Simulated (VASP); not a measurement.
# ZnCu2SnSe4: molecular dynamics, part 3 of 3

Aim: follow ZnCu2SnSe4 in time and read averages from the run. The start is a computed cell from the Materials Project.

VASP 6.6.1; r2SCAN, no spin polarisation; plane waves and PAW (Sn, Se, Zn, Cu).

So far. Step 2 (Relax the host): The run ended after 5 ionic steps, 0.052 eV below its first step, once forces and stress met EDIFFG = -0.02.

## 3. Molecular dynamics (continued)

From OUTCAR (step 3):

```text
 Found      8 irreducible k-points:

   k-points           NKPTS =      8   k-points in BZ     NKDIM =      8   number of bands    NBANDS=    148

   dimension x,y,z NGX =    48 NGY =   32 NGZ =   56
   dimension x,y,z NGXF=    96 NGYF=   64 NGZF=  112

   ENCUT  =  260.0 eV  19.11 Ry    4.37 a.u.  14.92 10.60 18.30*2*pi/ulx,y,z

   NELECT =     248.0000    total number of electrons

 E-fermi :   3.4691

 k-point     1 :       0.0000    0.0000    0.0000
  band No.  band energies     occupation
    ...
    120       2.9338      1.99994
    121       2.9715      1.99987
    122       3.2616      1.96448
    123       3.2690      1.95914
    124       3.3356      1.85925
    125       3.5722      0.23937
    126       3.8900      0.00058
    127       3.9552      0.00017
    128       4.4951      0.00000
    129       5.0626      0.00000
    ...

 k-point     2 :       0.5000   -0.0000    0.0000
  band No.  band energies     occupation
    ...
    120       2.9049      1.99996
    121       2.9399      1.99993
    122       2.9778      1.99985
    123       3.0299      1.99959
    124       3.0467      1.99943
    125       4.2669      0.00000
    126       4.3168      0.00000
    127       4.4349      0.00000
    128       4.4817      0.00000
    129       5.7330      0.00000
    ...

  Total      -14.8721571    -12.0616620    -13.0479485      1.0617509     -0.6697053     -2.8187101
  in kB      -32.3079498    -26.2024915    -28.3450787      2.3065245     -1.4548531     -6.1233044
  external PRESSURE =     -28.9518400 kB  Pullay stress =       0.0000000 kB

  energy-cutoff  :      260.00
  volume of cell :      737.52
      direct lattice vectors                 reciprocal lattice vectors
     0.000000000  0.000000000 11.351605166     0.087725532  0.087725555  0.088093268
     5.699594983 -5.699593471  0.000000000     0.087725555 -0.087725532  0.000000000
     5.699593471  5.699594983-11.351605166     0.087725532  0.087725555  0.000000000

 POSITION                                       TOTAL-FORCE (eV/Angst)
 -----------------------------------------------------------------------------------
     11.17733      0.01388     -5.73131         0.840480     -0.192495      0.323344
      8.37810     -2.83404      0.02117        -0.060636     -0.079169      0.070561
      2.84962     -2.83250      0.03119         0.260886     -0.057916      0.023391
      5.63452     -0.10937      5.59416         0.152443      0.031018      0.164779
      4.26659      1.37191      1.39765        -0.169300      0.412838      0.695025
      1.49350     -1.38902      7.03348         0.100650     -0.072889      0.101020
      7.24487     -1.43247     -4.22781        -0.195001     -0.414508     -0.164331
      4.39304     -4.35712      1.39742        -0.170296     -0.432185      0.322868
      9.87940      1.43583     -4.06718        -0.091711      0.485510     -0.133118
      6.88920     -1.38122      1.54452         0.696489      0.501925     -0.320851
      1.42213     -1.36823      1.55451        -0.347785      0.062745     -0.071193
      4.37155      1.50651     -4.26165        -0.184300      0.071873      0.493151
      7.05797     -4.32561     -1.62540         0.159781     -0.004308      0.180090
      9.79353     -1.53590     -7.21537         0.761296     -0.308440     -0.252689
      4.07651     -1.48677      4.08399         0.102178      0.093377      0.307855
      7.00179      1.46419     -1.41258         0.345445     -0.287772     -0.573507
      1.51495      1.44535      4.36487        -0.352313      0.258256     -0.479596
      4.40547      4.21144     -1.31770        -0.176272      0.470560     -0.364367
      4.50151     -1.42628     -1.37375        -0.636879      0.170147     -0.602332
      7.22178      1.37191     -7.07797         0.400229      0.176341     -0.234040
      5.66107     -2.91598      2.95360         0.236328     -0.380082     -0.179273
      8.56716     -0.16054     -2.68090        -0.047053      0.529346      0.358563
      3.03708     -0.02069     -2.82522        -0.171402     -0.041522     -0.054311
      5.80499      2.67590      2.87173        -0.426509      0.519603     -0.312183
      0.20843      0.01653     -0.04660        -0.214878     -0.049698      0.067929
      2.98476      2.90870     -5.62303        -0.370564     -0.288958      0.194465
      3.01874     -2.85374      5.66992        -0.325781     -0.162754      0.261990
      5.56761      0.18015     -0.05163         0.469633     -0.293277      0.048250
      2.81421      0.14917      2.75971        -0.148428     -0.110747      0.277026
      5.78909      3.07507     -2.90416        -0.049475     -0.313552      0.032855
      5.69209     -2.65614     -2.99426         0.083442     -0.521718      0.092298
      8.64960     -0.02612     -8.51632        -0.373866      0.184460     -0.447505
 -----------------------------------------------------------------------------------
    total drift:                                0.096834     -0.043994     -0.173838

  FREE ENERGIE OF THE ION-ELECTRON SYSTEM (eV)
  ---------------------------------------------------
  free  energy   TOTEN  =      -463.6181348882 eV

  energy  without entropy=     -463.6065275350  energy(sigma->0) =     -463.61233121

[... 7 further parts left out ...]
```

Rows from the run:

```csv
time (fs),T (K),potential (meV/atom),conserved (meV/atom)
2.0,600,0.0,0.00
22.0,438,20.3,0.00
42.0,244,44.4,-0.04
62.0,288,39.0,0.04
82.0,334,33.2,-0.01
102.0,226,46.6,-0.14
122.0,120,59.8,-0.30
142.0,169,53.4,-0.47
160.0,234,45.3,-0.56
180.0,247,43.5,-0.58
200.0,281,39.3,-0.59
220.0,342,31.6,-0.61
240.0,367,28.7,-0.45
260.0,346,31.5,-0.27
280.0,347,31.4,-0.28
300.0,346,31.3,-0.41
```

Mean square displacement at the end: Sn 0.027 Å², Se 0.022 Å², Zn 0.037 Å², Cu 0.040 Å².

Positions (Å) and forces (eV/Å) at 300.0 fs:

```xyz
32
Lattice="0.000 0.000 11.352 5.700 -5.700 0.000 5.700 5.700 -11.352" Properties=species:S:1:pos:R:3:forces:R:3 pbc="T T T"
Sn   11.177    0.014   -5.731    0.840   -0.192    0.323
Sn    8.378   -2.834    0.021   -0.061   -0.079    0.071
Sn    2.850   -2.833    0.031    0.261   -0.058    0.023
Sn    5.635   -0.109    5.594    0.152    0.031    0.165
Se    4.267    1.372    1.398   -0.169    0.413    0.695
Se    1.494   -1.389    7.033    0.101   -0.073    0.101
Se    7.245   -1.432   -4.228   -0.195   -0.415   -0.164
Se    4.393   -4.357    1.397   -0.170   -0.432    0.323
Se    9.879    1.436   -4.067   -0.092    0.486   -0.133
Se    6.889   -1.381    1.545    0.696    0.502   -0.321
Se    1.422   -1.368    1.555   -0.348    0.063   -0.071
Se    4.372    1.507   -4.262   -0.184    0.072    0.493
Se    7.058   -4.326   -1.625    0.160   -0.004    0.180
Se    9.794   -1.536   -7.215    0.761   -0.308   -0.253
Se    4.077   -1.487    4.084    0.102    0.093    0.308
Se    7.002    1.464   -1.413    0.345   -0.288   -0.574
Se    1.515    1.445    4.365   -0.352    0.258   -0.480
Se    4.405    4.211   -1.318   -0.176    0.471   -0.364
Se    4.502   -1.426   -1.374   -0.637    0.170   -0.602
Se    7.222    1.372   -7.078    0.400    0.176   -0.234
Zn    5.661   -2.916    2.954    0.236   -0.380   -0.179
Zn    8.567   -0.161   -2.681   -0.047    0.529    0.359
Zn    3.037   -0.021   -2.825   -0.171   -0.042   -0.054
Zn    5.805    2.676    2.872   -0.427    0.520   -0.312
Cu    0.208    0.017   -0.047   -0.215   -0.050    0.068
Cu    2.985    2.909   -5.623   -0.371   -0.289    0.194
Cu    3.019   -2.854    5.670   -0.326   -0.163    0.262
Cu    5.568    0.180   -0.052    0.470   -0.293    0.048
Cu    2.814    0.149    2.760   -0.148   -0.111    0.277
Cu    5.789    3.075   -2.904   -0.049   -0.314    0.033
Cu    5.692   -2.656   -2.994    0.083   -0.522    0.092
Cu    8.650   -0.026   -8.516   -0.374    0.184   -0.448
```

Numbers from this step:

| Item | Value |
| --- | --- |
| electronic cycles | 611 |
| electrons | 248 |
| mean temperature over the second half | 312.4 K |
| mean potential energy over the second half | -14.48 eV/atom |
| drift of conserved energy | 2.443 meV/atom/ps |

The pair distribution g(r) has structure finer than the step of the table below, so its rows give means over 0.25 Å, whole bins alone (the curve runs from 0.0429 to 5.96 Å). Peaks (Å: height): Se-Se 3.986: 6.15, 5.786: 1.52; Se-Cu 2.443: 10.6, 4.671: 4.15; Se-Sn 2.614: 14.0, 4.671: 5.29; Cu-Cu 4.071: 4.01, 5.700: 1.99; Cu-Sn 4.071: 9.99, 5.700: 1.61.

Second half of the stage. The pair distribution g(r) by r; means over each step:

```csv
r (Å),Se-Se,Se-Cu,Se-Sn,Cu-Cu,Cu-Sn,Sn-Sn
2.00,0,0,0,0,0,0
2.25,0,3.30,0.0489,0,0,0
2.50,0,6.45,5.92,0,0,0
2.75,0,0.247,2.80,0,0,0
3.00,0,0,0,0,0,0
3.25,0,0,0,0,0,0
3.50,0.0811,0,0,0,0.228,0
3.75,2.47,0,0,1.61,2.70,0
4.00,5.25,0.0290,0,3.69,7.58,0
4.25,2.75,0.291,0.392,1.73,3.59,0
4.50,0.339,1.91,2.91,0.218,0.380,0
4.75,0,3.61,3.91,0,0,0
5.00,0,1.75,0.787,0.0456,0,0
5.25,0.104,0.230,0.0836,0.196,0.00882,0.607
5.50,0.900,0.00770,0,1.19,0.618,2.23
5.75,1.33,0.180,0.0458,1.38,1.06,3.02
```

Beyond half the shortest lattice vector, 4.0 Å, g(r) counts periodic images.

From every step, with the plain mean of all displacements taken off; figures from the saved frames alone differ a little. Table of mean square displacement by time:

| time (fs) | Sn (Å²) | Se (Å²) | Zn (Å²) | Cu (Å²) |
| --- | --- | --- | --- | --- |
| 10 | 0.0018 | 0.0016 | 0.0024 | 0.0021 |
| 20 | 0.0064 | 0.0058 | 0.0089 | 0.008 |
| 30 | 0.0126 | 0.0113 | 0.0171 | 0.0168 |
| 40 | 0.0188 | 0.0167 | 0.025 | 0.0274 |
| 50 | 0.0239 | 0.0212 | 0.0324 | 0.0388 |
| 60 | 0.0275 | 0.0249 | 0.0404 | 0.0503 |
| 70 | 0.0301 | 0.0285 | 0.0498 | 0.062 |
| 80 | 0.0322 | 0.0325 | 0.0611 | 0.0739 |
| 90 | 0.0343 | 0.0373 | 0.0735 | 0.0858 |
| 100 | 0.0366 | 0.0424 | 0.0854 | 0.0966 |
| 110 | 0.039 | 0.0471 | 0.0951 | 0.105 |
| 120 | 0.0412 | 0.0505 | 0.101 | 0.111 |
| 130 | 0.0432 | 0.0522 | 0.102 | 0.114 |
| 140 | 0.0453 | 0.0521 | 0.0985 | 0.114 |
| 150 | 0.0478 | 0.0508 | 0.0909 | 0.112 |
| 160 | 0.0504 | 0.0486 | 0.0809 | 0.108 |
| 170 | 0.0525 | 0.046 | 0.0701 | 0.103 |
| 180 | 0.0531 | 0.0432 | 0.06 | 0.0959 |
| 190 | 0.0517 | 0.0402 | 0.0513 | 0.088 |
| 200 | 0.0484 | 0.0373 | 0.0442 | 0.0788 |
| 210 | 0.0441 | 0.0345 | 0.0387 | 0.0689 |
| 220 | 0.0397 | 0.0319 | 0.0348 | 0.0591 |
| 230 | 0.0362 | 0.0296 | 0.0326 | 0.0502 |
| 240 | 0.0339 | 0.0275 | 0.0319 | 0.0429 |
| 250 | 0.0327 | 0.0258 | 0.0323 | 0.0377 |
| 260 | 0.032 | 0.0243 | 0.0331 | 0.0346 |
| 270 | 0.0313 | 0.0231 | 0.034 | 0.0334 |
| 280 | 0.0304 | 0.0224 | 0.035 | 0.0338 |
| 290 | 0.0297 | 0.0222 | 0.0357 | 0.0355 |

## 4. Outcome

* stage 1 (nve, 600 to 600 K): mean temperature over the second half 312 K

In words: Over the second half of the last stage the temperature averages 312 K (started at 600 K, with no thermostat). The stage lasts 298 fs, and over its second half the mean square displacements average 0.041 Å² for Sn, 0.033 Å² for Se, 0.046 Å² for Zn and 0.064 Å² for Cu. In the last stage all atoms vibrate about fixed places. The run is short and the cell small, so averages carry sampling noise and a crystal can overheat past its melting point. Pair distances beyond half the cell's width count periodic images.

Wall times of the underlying runs (VASP, r2SCAN, ZnCu2SnSe4), all on 4 MPI ranks of Intel Xeon 6975P-C (Granite Rapids), shared host:

| run | atoms | k-mesh | cutoff | wall time |
| --- | --- | --- | --- | --- |
| cell relaxation | 8 | 5×5×5 | 390 eV | 5.8 min |
| dynamics of 150 steps | 32 | 2×2×2 | 260 eV | 1.7 h |

[Lines on the potential files, build, host, timing and source positions are cut from VASP's logs without a mark.]

[Logs are printed without paths, hosts, clocks, repeated set-up lines and the standing remarks that a program may print on its own settings, such as how far it seeks lower states.]

[Hosts, paths, dates, database ids (printed as entryN), source tags and the programs' standing remarks are cut or masked in the printed files.]

[Runs that stopped without an error message from VASP are left out.]
